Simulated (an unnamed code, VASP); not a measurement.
# Cs2InAgCl6: VASP beside the unnamed code, part 2 of 3

Aim: how closely do two programs agree when they are given the same cell, functional and k mesh? The cell is taken from a series of VASP runs on this material, whose earlier steps may have relaxed, scaled or displaced it; both programs get it as it stands.

VASP 6.6.1 and the unnamed code.

So far. Step 3 (VASP: band structure, r2SCAN): The run ends at a pressure of 0.18 GPa, with forces up to 0.12 eV/Å.

### 4. Differences

Known differences besides the potentials themselves: VASP keeps PBE cores, the unnamed code makes them for the functional; the data sets hold 92 valence electrons in the unnamed code (default PAW (the set named soft_2) files) and 84 in VASP; the cutoff is 500 eV in the unnamed code and 350 eV in VASP. Total energies have different zeros and are not compared.

The two programs side by side:

| quantity | unnamed code | VASP | difference |
| --- | --- | --- | --- |
| pressure (GPa) | 0.28 | 0.18 | +0.10 |
| gap over the path points (eV) | 1.491 | 1.456 | +0.035 |

Forces (eV/Å; atoms numbered as in POSCAR):

| atom | unnamed code x, y, z | VASP x, y, z |
| --- | --- | --- |
| Cs1 | 0.000, 0.000, 0.000 | 0.000, 0.000, 0.000 |
| Cs2 | 0.000, 0.000, 0.000 | 0.000, 0.000, 0.000 |
| In3 | 0.000, 0.000, 0.000 | 0.000, 0.000, 0.000 |
| Ag4 | 0.000, 0.000, 0.000 | 0.000, 0.000, 0.000 |
| Cl5 | 0.000, 0.000, 0.130 | 0.000, 0.000, 0.116 |
| Cl6 | 0.000, 0.000, -0.130 | 0.000, 0.000, -0.116 |
| Cl7 | 0.000, 0.130, 0.000 | 0.000, 0.116, 0.000 |
| Cl8 | 0.130, 0.000, 0.000 | 0.116, 0.000, 0.000 |
| Cl9 | 0.000, -0.130, 0.000 | 0.000, -0.116, 0.000 |
| Cl10 | -0.130, 0.000, 0.000 | -0.116, 0.000, 0.000 |

Levels at points of the path, from each program's valence-band top (eV; 4 filled, then empty):

| k (reciprocal lattice) | unnamed code | VASP |
| --- | --- | --- |
| 0.000 0.000 0.000 | -1.12 -1.12 0.00 0.00 1.49 5.74 5.74 | -1.15 -1.15 0.00 0.00 1.46 5.72 5.72 |
| 0.143 0.000 0.143 | -1.20 -1.12 -0.30 0.00 1.86 5.86 5.95 | -1.23 -1.16 -0.30 0.00 1.82 5.84 5.93 |
| 0.357 0.000 0.357 | -1.13 -1.10 -1.10 0.00 3.29 6.18 6.72 | -1.17 -1.11 -1.11 0.00 3.26 6.15 6.71 |
| 0.500 0.000 0.500 | -1.13 -1.07 -1.07 0.00 3.85 6.36 7.00 | -1.17 -1.08 -1.08 0.00 3.83 6.32 7.00 |
| 0.500 0.071 0.571 | -1.15 -1.08 -1.07 -0.05 3.86 6.06 7.04 | -1.19 -1.09 -1.08 -0.05 3.84 6.03 7.04 |
| 0.500 0.179 0.679 | -1.14 -1.07 -1.02 -0.29 3.90 5.56 7.21 | -1.15 -1.08 -1.03 -0.29 3.88 5.52 7.20 |
| 0.500 0.250 0.750 | -1.19 -1.08 -0.88 -0.41 3.91 5.45 7.33 | -1.21 -1.08 -0.88 -0.41 3.89 5.41 7.31 |
| 0.446 0.304 0.750 | -1.15 -1.08 -0.95 -0.34 3.88 5.43 7.31 | -1.16 -1.09 -0.96 -0.34 3.86 5.39 7.28 |
| 0.411 0.339 0.750 | -1.13 -1.09 -1.02 -0.28 3.85 5.41 7.25 | -1.14 -1.10 -1.03 -0.28 3.83 5.37 7.22 |
| 0.375 0.375 0.750 | -1.12 -1.10 -1.05 -0.26 3.84 5.40 7.23 | -1.12 -1.11 -1.05 -0.26 3.82 5.36 7.19 |

The forces differ by 6.3 meV/Å r.m.s., which is 12.2 % of the r.m.s. force of 0.05 eV/Å (both taken over all components). Among the levels compared at these points, filled levels agree within 37 meV and empty ones within 41 meV.

### 5. VASP: band structure, r2SCAN, DFT+U

Levels along a path test the potential and the projectors away from the mesh points.

File INCAR:

```
SYSTEM = Cs2InAgCl6
PREC = Accurate
ENCUT = 350
EDIFF = 1E-06
NELM = 100
ISMEAR = 0
SIGMA = 0.03
LREAL = .FALSE.
ALGO = Normal
METAGGA = R2SCAN
LASPH = .TRUE.
NBANDS = 66
LDAU = .TRUE.
LDAUTYPE = 2
LDAUL = -1 -1 2 -1
LDAUU = 0 0 2.5 0
LDAUJ = 0 0 0 0
LDAUPRINT = 1
LMAXMIX = 4
LORBIT = 11
LWAVE = .FALSE.
LCHARG = .FALSE.
KPAR = 8
NCORE = 2
```

File POSCAR:

```
Cs2InAgCl6
1.0
    0.0000000000      5.2345000000      5.2345000000
    5.2345000000      0.0000000000      5.2345000000
    5.2345000000      5.2345000000      0.0000000000
Cs In Ag Cl
2 1 1 6
Direct
    0.7500000000      0.7500000000      0.7500000000
    0.2500000000      0.2500000000      0.2500000000
    0.0000000000      0.0000000000      0.0000000000
    0.5000000000      0.5000000000      0.5000000000
    0.7569838055      0.7569838055      0.2430161945
    0.2430161945      0.2430161945      0.7569838055
    0.7569838055      0.2430161945      0.7569838055
    0.2430161945      0.7569838055      0.7569838055
    0.2430161945      0.7569838055      0.2430161945
    0.7569838055      0.2430161945      0.2430161945
```

File KPOINTS:

```
Automatic mesh
0
Gamma
4 4 4
0 0 0
```

File KPOINTS_OPT:

```
Line mode
8
Line-mode
Reciprocal
  0.00000000   0.00000000   0.00000000 GAMMA
  0.50000000   0.00000000   0.50000000 X

  0.50000000   0.00000000   0.50000000 X
  0.50000000   0.25000000   0.75000000 W

  0.50000000   0.25000000   0.75000000 W
  0.37500000   0.37500000   0.75000000 K

  0.37500000   0.37500000   0.75000000 K
  0.00000000   0.00000000   0.00000000 GAMMA

  0.00000000   0.00000000   0.00000000 GAMMA
  0.50000000   0.50000000   0.50000000 L

  0.50000000   0.50000000   0.50000000 L
  0.62500000   0.25000000   0.62500000 U

  0.62500000   0.25000000   0.62500000 U
  0.50000000   0.25000000   0.75000000 W

  0.50000000   0.25000000   0.75000000 W
  0.50000000   0.50000000   0.50000000 L

  0.50000000   0.50000000   0.50000000 L
  0.37500000   0.37500000   0.75000000 K

  0.62500000   0.25000000   0.62500000 U
  0.50000000   0.00000000   0.50000000 X
```

The projector-augmented-wave data sets are Cs_sv, In_d, Ag and Cl (PBE family, release 64).

On the command line:

```bash
mpirun -np 16 vasp_std
```

Numbers of over 12 decimals in the logs are rounded to 6 here.

What it wrote:

```text
[banner, memory and clock lines left out]
running   16 mpi-ranks, on    1 nodes
[...]
[... a notice as in an earlier step ...]

 LDA part: xc-table for (None), standard interpolation
 POSCAR, INCAR and KPOINTS ok, starting setup
[...]
entering main loop
       N       E                     dE             d eps       ncg     rms          rms(c)
DAV:   1     0.468357019387E+03    0.46836E+03   -0.28940E+04  1064   0.889E+02
DAV:   2    -0.932944837462E+02   -0.56165E+03   -0.52550E+03  1218   0.237E+02
DAV:   3    -0.164462304362E+03   -0.71168E+02   -0.70152E+02  1274   0.100E+02
DAV:   4    -0.167117318776E+03   -0.26550E+01   -0.26418E+01  1320   0.214E+01
[...]
DAV:  13    -0.146214933727E+03   -0.22304E-04   -0.19464E-05  1232   0.245E-02    0.182E-02
DAV:  14    -0.146214935333E+03   -0.16059E-05   -0.37087E-06  1286   0.134E-02    0.104E-02
DAV:  15    -0.146214935915E+03   -0.58192E-06   -0.36147E-06  1064   0.111E-02
   1 F= -.14621494E+03 E0= -.14621494E+03  d E =-.130657E-16
 Start KPOINTS_OPT (optional k-point list driver)
k-point batch [1-8\80]
       N       E                     dE             ncg
DAV:   1     0.118373401944E+04   -0.48011E+04     1056
DAV:   2    -0.337887261668E+04   -0.45626E+04     1232
DAV:   3    -0.395141517085E+04   -0.57254E+03     1258
DAV:   4    -0.397289050262E+04   -0.21475E+02     1272
DAV:   5    -0.397385086013E+04   -0.96036E+00     1598
DAV:   6    -0.397386490929E+04   -0.14049E-01     1344
DAV:   7    -0.397386549729E+04   -0.58799E-03     1656
DAV:   8    -0.397386550486E+04   -0.75685E-05     1336
DAV:   9    -0.397386550500E+04   -0.14301E-06      928
[...]
k-point batch [73-80\80]
       N       E                     dE             ncg
DAV:   1     0.109040915439E+04   -0.99416E+04     1056
DAV:   2    -0.342465104004E+04   -0.45151E+04     1224
DAV:   3    -0.397669847676E+04   -0.55205E+03     1274
DAV:   4    -0.399691040461E+04   -0.20212E+02     1344
DAV:   5    -0.399775207283E+04   -0.84167E+00     1592
DAV:   6    -0.399776530661E+04   -0.13234E-01     1432
DAV:   7    -0.399776577672E+04   -0.47011E-03     1632
DAV:   8    -0.399776578482E+04   -0.81014E-05     1424
DAV:   9    -0.399776578497E+04   -0.15032E-06      992
```

Hardware: 16 MPI ranks of AMD EPYC 7R43 (Zen 3), shared host.

From OUTCAR (step 5):

```text
  Total        0.2014763      0.2014763      0.2014763     -0.0000000     -0.0000000      0.0000000
  in kB        1.1253273      1.1253273      1.1253273     -0.0000000     -0.0000000      0.0000000
  external PRESSURE =       1.1253273 kB  Pullay stress =       0.0000000 kB

 POSITION                                       TOTAL-FORCE (eV/Angst)
 -----------------------------------------------------------------------------------
      7.85175      7.85175      7.85175        -0.000000      0.000000      0.000000
      2.61725      2.61725      2.61725        -0.000000      0.000000     -0.000000
      0.00000      0.00000      0.00000        -0.000000      0.000000     -0.000000
      5.23450      5.23450      5.23450        -0.000000     -0.000000      0.000000
      5.23450      5.23450      7.92486        -0.000000      0.000000      0.144261
      5.23450      5.23450      2.54414        -0.000000      0.000000     -0.144261
      5.23450      7.92486      5.23450        -0.000000      0.144261      0.000000
      7.92486      5.23450      5.23450         0.144261      0.000000      0.000000
      5.23450      2.54414      5.23450        -0.000000     -0.144261      0.000000
      2.54414      5.23450      5.23450        -0.144261      0.000000      0.000000
 -----------------------------------------------------------------------------------
    total drift:                               -0.000000     -0.000000     -0.000000

  FREE ENERGIE OF THE ION-ELECTRON SYSTEM (eV)
  ---------------------------------------------------
  free  energy   TOTEN  =      -146.2149359151 eV

  energy  without entropy=     -146.2149359151  energy(sigma->0) =     -146.21493592

[... 2 parts as in an earlier step ...]

[... 1 further part left out ...]
[key lines of the parts left out:]
E-fermi :   0.9667
```

The run ends at a pressure of 0.11 GPa, with forces up to 0.14 eV/Å.

### 6. The unnamed code: band structure, r2SCAN, DFT+U

The same cell, functional, mesh and smearing now go to the unnamed code, which takes its cutoff from its data sets.

The cell is taken from a series of VASP runs on this material, whose earlier steps may have relaxed, scaled or displaced it; both programs get it as it stands.

File input.yaml:

```yaml
crystal:
  lattice:
    - [0.0, 5.2345, 5.2345]
    - [5.2345, 0.0, 5.2345]
    - [5.2345, 5.2345, 0.0]
  atoms:
    - { symbol: Cs, position: [0.75, 0.75, 0.75] }
    - { symbol: Cs, position: [0.25, 0.25, 0.25] }
    - { symbol: In, position: [0.0, 0.0, 0.0] }
    - { symbol: Ag, position: [0.5, 0.5, 0.5] }
    - { symbol: Cl, position: [0.7569838055, 0.7569838055, 0.2430161945] }
    - { symbol: Cl, position: [0.2430161945, 0.2430161945, 0.7569838055] }
    - { symbol: Cl, position: [0.7569838055, 0.2430161945, 0.7569838055] }
    - { symbol: Cl, position: [0.2430161945, 0.7569838055, 0.7569838055] }
    - { symbol: Cl, position: [0.2430161945, 0.7569838055, 0.2430161945] }
    - { symbol: Cl, position: [0.7569838055, 0.2430161945, 0.2430161945] }
hamiltonian:
  xc: r2scan
  pseudopotentials: { kind: paw }
  hubbard: { sites: [{ species: Ag, l: d, u_eff: 2.5 }] }
kpoints:
  mp_grid: { grid: [4, 4, 4] }
  band_path:
    path:
      - [0.0, 0.0, 0.0]
      - [0.14286, 0.0, 0.14286]
      - [0.35714, 0.0, 0.35714]
      - [0.5, 0.0, 0.5]
      - [0.5, 0.07143, 0.57143]
      - [0.5, 0.17857, 0.67857]
      - [0.5, 0.25, 0.75]
      - [0.44643, 0.30357, 0.75]
      - [0.41071, 0.33929, 0.75]
      - [0.375, 0.375, 0.75]
      - [0.21429, 0.21429, 0.42857]
      - [0.10714, 0.10714, 0.21429]
      - [0.0, 0.0, 0.0]
      - [0.21429, 0.21429, 0.21429]
      - [0.42857, 0.42857, 0.42857]
      - [0.5, 0.5, 0.5]
      - [0.55357, 0.39286, 0.55357]
      - [0.60714, 0.28571, 0.60714]
      - [0.60714, 0.25, 0.64286]
      - [0.57143, 0.25, 0.67857]
      - [0.51786, 0.25, 0.73214]
      - [0.5, 0.28571, 0.71429]
      - [0.5, 0.35714, 0.64286]
      - [0.5, 0.46429, 0.53571]
      - [0.48214, 0.48214, 0.53571]
      - [0.42857, 0.42857, 0.64286]
      - [0.39286, 0.39286, 0.71429]
      - [0.60714, 0.21429, 0.60714]
      - [0.55357, 0.10714, 0.55357]
      - [0.5, 0.0, 0.5]
    npoints: 1
scf:
  occupations: { method: gaussian, width: 0.03 }
  n_extra_bands: 11
output:
  forces: true
  stress: true
  eigenvalues: true
```

On the command line:

```bash
dft run input.yaml --threads 4 --pin off --max-ram 9216MiB --backend cpu --events-out ev --progress --plain --runs-dir out
```

What it wrote:

```text
Cs: projections on atomic orbitals take those of the free atom [Kr 4d10] 5s2 5p6 6s1, of charge +0.00 (hamiltonian.pseudopotentials.projection_atoms); the dataset's partial waves leave at most 8.5e-6 of an orbital's norm unspanned inside its sphere
[...]
k-point 0: bands = [... 42 lower, 2.8278, 2.8278, 3.5417, 3.5417, 5.4496, 9.6936, 9.6936, 9.6936, ... 7 higher]
  k-point 1: bands = [... 42 lower, 2.6511, 2.7323, 3.2372, 3.2372, 6.1553, 9.3502, 10.2531, 10.2815, ... 7 higher]
  k-point 2: bands = [... 42 lower, 2.6117, 2.6117, 2.9915, 2.9915, 7.0975, 8.5183, 10.9423, 10.9777, ... 7 higher]
  k-point 7: bands = [... 42 lower, 2.6233, 2.6233, 2.7155, 3.0906, 7.8163, 9.4213, 11.2742, 11.2742, ... 7 higher]
Occupation matrices written to <dir>
[key lines of the parts left out:]
SCF converged after 9 iterations
Free energy (F): -31105.478708 eV
Fermi energy:    4.495797 eV
P = ⅓ Tr σ = 0.3607 GPa (3.607 kbar)
```

Wall time 15 s (4 threads of Arm Neoverse V1, shared host); peak memory 1.6 GiB.

### 7. Side by side

What differs besides the data sets and the points named for the pairs above, as far as they apply: U acts on the PAW sphere in VASP and on atomic orbitals in the unnamed code, so only states and trends compare. Total energies have different zeros and are not compared.

The two programs side by side:

| quantity | unnamed code | VASP | difference |
| --- | --- | --- | --- |
| pressure (GPa) | 0.36 | 0.11 | +0.25 |
| gap over the path points (eV) | 1.908 | 1.856 | +0.052 |

Forces (eV/Å; atoms numbered as in POSCAR):

| atom | unnamed code x, y, z | VASP x, y, z |
| --- | --- | --- |
| Cs1 | 0.000, 0.000, 0.000 | 0.000, 0.000, 0.000 |
| Cs2 | 0.000, 0.000, 0.000 | 0.000, 0.000, 0.000 |
| In3 | 0.000, 0.000, 0.000 | 0.000, 0.000, 0.000 |
| Ag4 | 0.000, 0.000, 0.000 | 0.000, 0.000, 0.000 |
| Cl5 | 0.000, 0.000, 0.206 | 0.000, 0.000, 0.144 |
| Cl6 | 0.000, 0.000, -0.206 | 0.000, 0.000, -0.144 |
| Cl7 | 0.000, 0.206, 0.000 | 0.000, 0.144, 0.000 |
| Cl8 | 0.206, 0.000, 0.000 | 0.144, 0.000, 0.000 |
| Cl9 | 0.000, -0.206, 0.000 | 0.000, -0.144, 0.000 |
| Cl10 | -0.206, 0.000, 0.000 | -0.144, 0.000, 0.000 |

Levels at points of the path, from each program's valence-band top (eV; 4 filled, then empty):

| k (reciprocal lattice) | unnamed code | VASP |
| --- | --- | --- |
| 0.000 0.000 0.000 | -0.71 -0.71 0.00 0.00 1.91 6.15 6.15 | -0.81 -0.81 0.00 0.00 1.86 6.09 6.09 |
| 0.143 0.000 0.143 | -0.81 -0.72 -0.33 0.00 2.27 6.27 6.36 | -0.90 -0.81 -0.32 0.00 2.21 6.21 6.30 |
| 0.357 0.000 0.357 | -0.97 -0.97 -0.73 0.00 3.67 6.60 7.13 | -1.01 -1.01 -0.82 0.00 3.60 6.55 7.07 |
| 0.500 0.000 0.500 | -0.97 -0.97 -0.73 -0.01 4.22 6.79 7.41 | -1.00 -1.00 -0.82 0.00 4.14 6.75 7.35 |
| 0.500 0.071 0.571 | -0.97 -0.97 -0.75 -0.06 4.23 6.49 7.45 | -1.01 -1.00 -0.84 -0.06 4.15 6.45 7.41 |
| 0.500 0.179 0.679 | -0.97 -0.96 -0.84 -0.31 4.26 5.99 7.61 | -1.01 -0.99 -0.93 -0.30 4.19 5.96 7.57 |
| 0.500 0.250 0.750 | -0.92 -0.92 -0.83 -0.45 4.28 5.88 7.73 | -1.00 -1.00 -0.84 -0.44 4.20 5.85 7.67 |
| 0.446 0.304 0.750 | -0.95 -0.92 -0.87 -0.37 4.24 5.86 7.71 | -1.01 -0.97 -0.93 -0.36 4.17 5.83 7.63 |
| 0.411 0.339 0.750 | -0.99 -0.96 -0.86 -0.30 4.21 5.84 7.66 | -1.02 -1.01 -0.95 -0.30 4.14 5.80 7.57 |
| 0.375 0.375 0.750 | -0.99 -0.96 -0.86 -0.27 4.20 5.83 7.63 | -1.03 -1.01 -0.95 -0.27 4.13 5.79 7.54 |

The forces differ by 28 meV/Å r.m.s., which is 42.7 % of the r.m.s. force of 0.06 eV/Å (both taken over all components). Among the levels compared at these points, filled levels agree within 93 meV and empty ones within 92 meV.

### 8. The unnamed code: band structure, r2SCAN, spin-orbit coupling

Levels along a path test the potential and the projectors away from the mesh points.

The cell is taken from a series of VASP runs on this material, whose earlier steps may have relaxed, scaled or displaced it; both programs get it as it stands.

Changes to input.yaml since step 6:

```diff
@@ -18,4 +18,6 @@
   xc: r2scan
-  pseudopotentials: { kind: paw }
-  hubbard: { sites: [{ species: Ag, l: d, u_eff: 2.5 }] }
+  pseudopotentials: { kind: paw_fr }
+magnetization:
+  noncollinear: true
+  spin_orbit: true
 kpoints:
@@ -57,3 +59,3 @@
   occupations: { method: gaussian, width: 0.03 }
-  n_extra_bands: 11
+  n_extra_bands: 22
 output:
```

What it wrote:

```text
[...]
non-collinear run that drives no moment, with spin-orbit: no starting moment large enough to seed its density (crystal.atoms[].spin), no starting occupations that ask for one, no magnetisation constraint and no magnetic field, so the semilocal B_xc is pinned to zero
Crystal: 10 atoms, lattice volume = 286.850 Å³
[...]
k-point 0: bands = [... 88 lower, 3.9670, 3.9670, 3.9670, 3.9670, 5.4400, 5.4400, 9.5408, 9.5408, ... 18 higher]
  k-point 1: bands = [... 88 lower, 3.6821, 3.6821, 3.6931, 3.6931, 6.1492, 6.1492, 9.3228, 9.3228, ... 18 higher]
  k-point 2: bands = [... 88 lower, 3.4334, 3.4334, 3.4424, 3.4424, 7.1014, 7.1014, 8.4872, 8.4872, ... 18 higher]
  k-point 7: bands = [... 88 lower, 3.1260, 3.1260, 3.5672, 3.5672, 7.8583, 7.8583, 9.3899, 9.3899, ... 18 higher]
[key lines of the parts left out:]
SCF converged after 8 iterations
Magnetization: |M| = 0.0000 μB,  M = (+0.0000, +0.0000, +0.0000) μB
Free energy (F): -31060.439999 eV
Fermi energy:    4.703753 eV
P = ⅓ Tr σ = 0.2677 GPa (2.677 kbar)
```

Elapsed: 2.8 min, on 4 threads; peak memory 3.4 GiB; 11 min of CPU time.

[end of part 2 of 3]

[Lines on the potential files, build, host, timing and source positions are cut from VASP's logs without a mark.]

[Logs are printed without paths, hosts, clocks, repeated set-up lines and the standing remarks that a program may print on its own settings, such as how far it seeks lower states.]

[Hosts, paths, dates, database ids (printed as entryN), source tags and the programs' standing remarks are cut or masked in the printed files.]
